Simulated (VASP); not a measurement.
**KBr: NMR shieldings**

What are the shielding tensors of KBr? The cell is of the CsCl type, one of the forms listed for this formula. The start is a computed cell from the Materials Project.

Program: VASP 6.6.1. Level of theory: LDA; plane waves and PAW (Br, K_sv), in the first sound run; inputs show where later runs differ. Results are calculated unless marked as measured.

## Step 1: The starting structure

The structure is cubic, space group Pm-3m (No. 221). The conventional cell has a = 4.043 Å, b = 4.043 Å, c = 4.043 Å, α = 90.00°, β = 90.00°, γ = 90.00°. Br has 8 K at 3.50 Å nearest. Nearest to K lie 8 Br at 3.50 Å. Farther neighbours and most contacts between anions are not listed.

## Step 2: Ground state

A ground-state run shows first whether the cell has a gap, which the response steps need; its size sets how fine their mesh has to be.

Contents of INCAR:

```
SYSTEM = KBr
PREC = Accurate
ENCUT = 400
EDIFF = 1E-07
NELM = 100
ISMEAR = 0
SIGMA = 0.01
LREAL = .FALSE.
ALGO = Normal
GGA = CA
NBANDS = 14
LORBIT = 11
LWAVE = .FALSE.
LCHARG = .FALSE.
KPAR = 4
```

Contents of POSCAR:

```
KBr
1.0
    4.0434990000      0.0000000000      0.0000000000
    0.0000000000      4.0434990000      0.0000000000
    0.0000000000      0.0000000000      4.0434990000
Br K
1 1
Direct
    0.5000000000      0.5000000000      0.5000000000
    0.0000000000      0.0000000000      0.0000000000
```

Contents of KPOINTS:

```
Automatic mesh
0
Gamma
5 5 5
0 0 0
```

The projector-augmented-wave data sets are Br and K_sv (PBE family, release 64).

The run is started by

```sh
$ mpirun -np 4 vasp_std
```

Log:

```text
[banner, memory and clock lines left out]
running    4 mpi-ranks, on    1 nodes
 distrk:  each k-point on    1 cores,    4 groups
 distr:  one band on    1 cores,    1 groups

 POSCAR found type information on POSCAR BrK
 POSCAR found :  2 types and       2 ions
|                                                                             |
|               ----> ADVICE to this user running VASP <----                  |
|                                                                             |
|     You enforced a specific xc type in the INCAR file but a different       |
|     [... a line on the potential file left out ...]
|     I HOPE YOU KNOW WHAT YOU ARE DOING!                                     |
|                                                                             |

 LDA part: xc-table for (Slater(with rela. corr.)+CA(PZ))
 , standard interpolation
 POSCAR, INCAR and KPOINTS ok, starting setup
 FFT: planning ... GRIDC
 FFT: planning ... GRID_SOFT
 FFT: planning ... GRID
 WAVECAR not read
 entering main loop
       N       E                     dE             d eps       ncg     rms          rms(c)
DAV:   1     0.774289887924E+02    0.77429E+02   -0.60860E+03   280   0.828E+02
DAV:   2    -0.237504173085E+01   -0.79804E+02   -0.74947E+02   360   0.212E+02
DAV:   3    -0.682900458730E+01   -0.44540E+01   -0.44281E+01   404   0.435E+01
DAV:   4    -0.696730492241E+01   -0.13830E+00   -0.13829E+00   386   0.702E+00
DAV:   5    -0.696868936882E+01   -0.13844E-02   -0.13844E-02   404   0.715E-01    0.293E+00
DAV:   6    -0.678857243487E+01    0.18012E+00   -0.15551E-01   346   0.259E+00    0.238E+00
DAV:   7    -0.675292668087E+01    0.35646E-01   -0.68278E-02   364   0.180E+00    0.126E+00
DAV:   8    -0.675060450638E+01    0.23222E-02   -0.11783E-02   402   0.784E-01    0.114E-01
DAV:   9    -0.675050549141E+01    0.99015E-04   -0.54080E-04   410   0.173E-01    0.682E-02
DAV:  10    -0.675052313122E+01   -0.17640E-04   -0.91755E-05   316   0.897E-02    0.143E-02
DAV:  11    -0.675052146950E+01    0.16617E-05   -0.47403E-06   410   0.145E-02    0.801E-03
DAV:  12    -0.675052106808E+01    0.40143E-06   -0.30849E-06   322   0.129E-02    0.149E-03
DAV:  13    -0.675052109592E+01   -0.27840E-07   -0.11000E-07   224   0.364E-03
   1 F= -.67505211E+01 E0= -.67505211E+01  d E =-.165562E-72
```

The job ended after 1.6 s (4 MPI ranks of Intel Xeon 6975P-C (Granite Rapids), shared host; peak memory 0.51 GiB).

Lines that name or quote the potential files are left out of all logs, and their timing lines are given in words.

Parts of OUTCAR (step 2):

```text
ion  position               nearest neighbor table
   1  0.500  0.500  0.500-
   2  0.000  0.000  0.000-

  LATTYP: Found a simple cubic cell.
 ALAT       =     4.0434990000

 Subroutine GETGRP returns: Found 48 space group operations
 (whereof 48 operations were pure point group operations)

The static configuration has the point symmetry O_h .

 Found     10 irreducible k-points:

   k-points           NKPTS =     10   k-points in BZ     NKDIM =     10   number of bands    NBANDS=     14

   dimension x,y,z NGX =    28 NGY =   28 NGZ =   28
   dimension x,y,z NGXF=    56 NGYF=   56 NGZF=   56

   ENCUT  =  400.0 eV  29.40 Ry    5.42 a.u.   6.59  6.59  6.59*2*pi/ulx,y,z

   NELECT =      16.0000    total number of electrons

 k-points in reciprocal lattice and weights: Automatic mesh
   0.00000000  0.00000000  0.00000000       0.008
   0.20000000  0.00000000  0.00000000       0.048
   0.40000000  0.00000000  0.00000000       0.048
   0.20000000  0.20000000  0.00000000       0.096
   0.40000000  0.20000000  0.00000000       0.192
   0.40000000  0.40000000  0.00000000       0.096
   0.20000000  0.20000000  0.20000000       0.064
   0.40000000  0.20000000  0.20000000       0.192
   0.40000000  0.40000000  0.20000000       0.192
   0.40000000  0.40000000  0.40000000       0.064

 average (electrostatic) potential at core
       1 -64.3448       2 -36.5127

 E-fermi :  -0.9542

 k-point     1 :       0.0000    0.0000    0.0000
  band No.  band energies     occupation
    ...
      4     -12.9586      2.00000
      5     -12.9586      2.00000
      6      -1.3028      2.00000
      7      -1.3028      2.00000
      8      -1.3028      2.00000
      9       2.4440      0.00000
     10       4.5386      0.00000
     11       4.5386      0.00000
     12       8.4788      0.00000
     13       8.4788      0.00000
    ...

 k-point     2 :       0.2000    0.0000    0.0000
  band No.  band energies     occupation
    ...
      4     -12.9514      2.00000
      5     -12.9051      2.00000
      6      -2.0634      2.00000
      7      -1.2940      2.00000
      8      -1.2940      2.00000
      9       3.3102      0.00000
     10       4.8410      0.00000
     11       5.3153      0.00000
     12       8.3630      0.00000
     13       8.3630      0.00000
    ...

 k-point     3 :       0.4000    0.0000    0.0000
  band No.  band energies     occupation
    ...
      4     -12.9396      2.00000
      5     -12.8149      2.00000
      6      -2.9357      2.00000
      7      -1.2806      2.00000
      8      -1.2806      2.00000
      9       4.7446      0.00000
     10       5.6163      0.00000
     11       6.3178      0.00000
     12       8.0481      0.00000
     13       8.3869      0.00000
    ...

  Total       -1.0800511     -1.0800511     -1.0800511      0.0000000      0.0000000     -0.0000000
  in kB      -26.1747686    -26.1747686    -26.1747686      0.0000000      0.0000000     -0.0000000
  external PRESSURE =     -26.1747686 kB  Pullay stress =       0.0000000 kB

  energy-cutoff  :      400.00
  volume of cell :       66.11
      direct lattice vectors                 reciprocal lattice vectors
     4.043499000  0.000000000  0.000000000     0.247310559  0.000000000  0.000000000
     0.000000000  4.043499000  0.000000000     0.000000000  0.247310559  0.000000000
     0.000000000  0.000000000  4.043499000     0.000000000  0.000000000  0.247310559

 POSITION                                       TOTAL-FORCE (eV/Angst)
 -----------------------------------------------------------------------------------
      2.02175      2.02175      2.02175         0.000000      0.000000      0.000000
      0.00000      0.00000      0.00000         0.000000      0.000000      0.000000
 -----------------------------------------------------------------------------------
    total drift:                               -0.000000      0.000000      0.000000

  FREE ENERGIE OF THE ION-ELECTRON SYSTEM (eV)
  ---------------------------------------------------
  free  energy   TOTEN  =        -6.7505210959 eV

  energy  without entropy=       -6.7505210959  energy(sigma->0) =       -6.75052110

 total charge
# of ion       s       p       d       tot
------------------------------------------
    1        1.594   3.238   0.002   4.834
    2        1.951   5.508   0.021   7.480
--------------------------------------------------
tot          3.545   8.746   0.023  12.314

[... 3 further parts left out ...]
```

The gap is read on the k-mesh alone, so it is an upper bound where the band edges lie off the mesh. The PAW data sets were made with PBE, though LDA sets exist; this is a small mismatch.

A gap read on the k-mesh alone can miss the band edges.

This step gave:

```
free energy (TOTEN)            : -6.751 eV
Fermi energy                   : -0.9542 eV
pressure                       : -2.617 GPa
gap on the k-mesh              : 3.525 eV
least direct gap on the k-mesh : 3.747 eV
```

The cell has a gap of 3.52 eV on this mesh and a pressure of -2.6 GPa, which holds the misfit of the given cell and coordinates with this functional, and any error of cutoff, mesh and data sets. Spin-orbit coupling is left out, which can shift or reorder these edges.

(Part 1 of 2 ends here.)

[Lines on the potential files, build, host, timing and source positions are cut from VASP's logs without a mark.]

[Logs are printed without paths, hosts, clocks, repeated set-up lines and the standing remarks that a program may print on its own settings, such as how far it seeks lower states.]

[Hosts, paths, dates, database ids (printed as entryN), source tags and the programs' standing remarks are cut or masked in the printed files.]
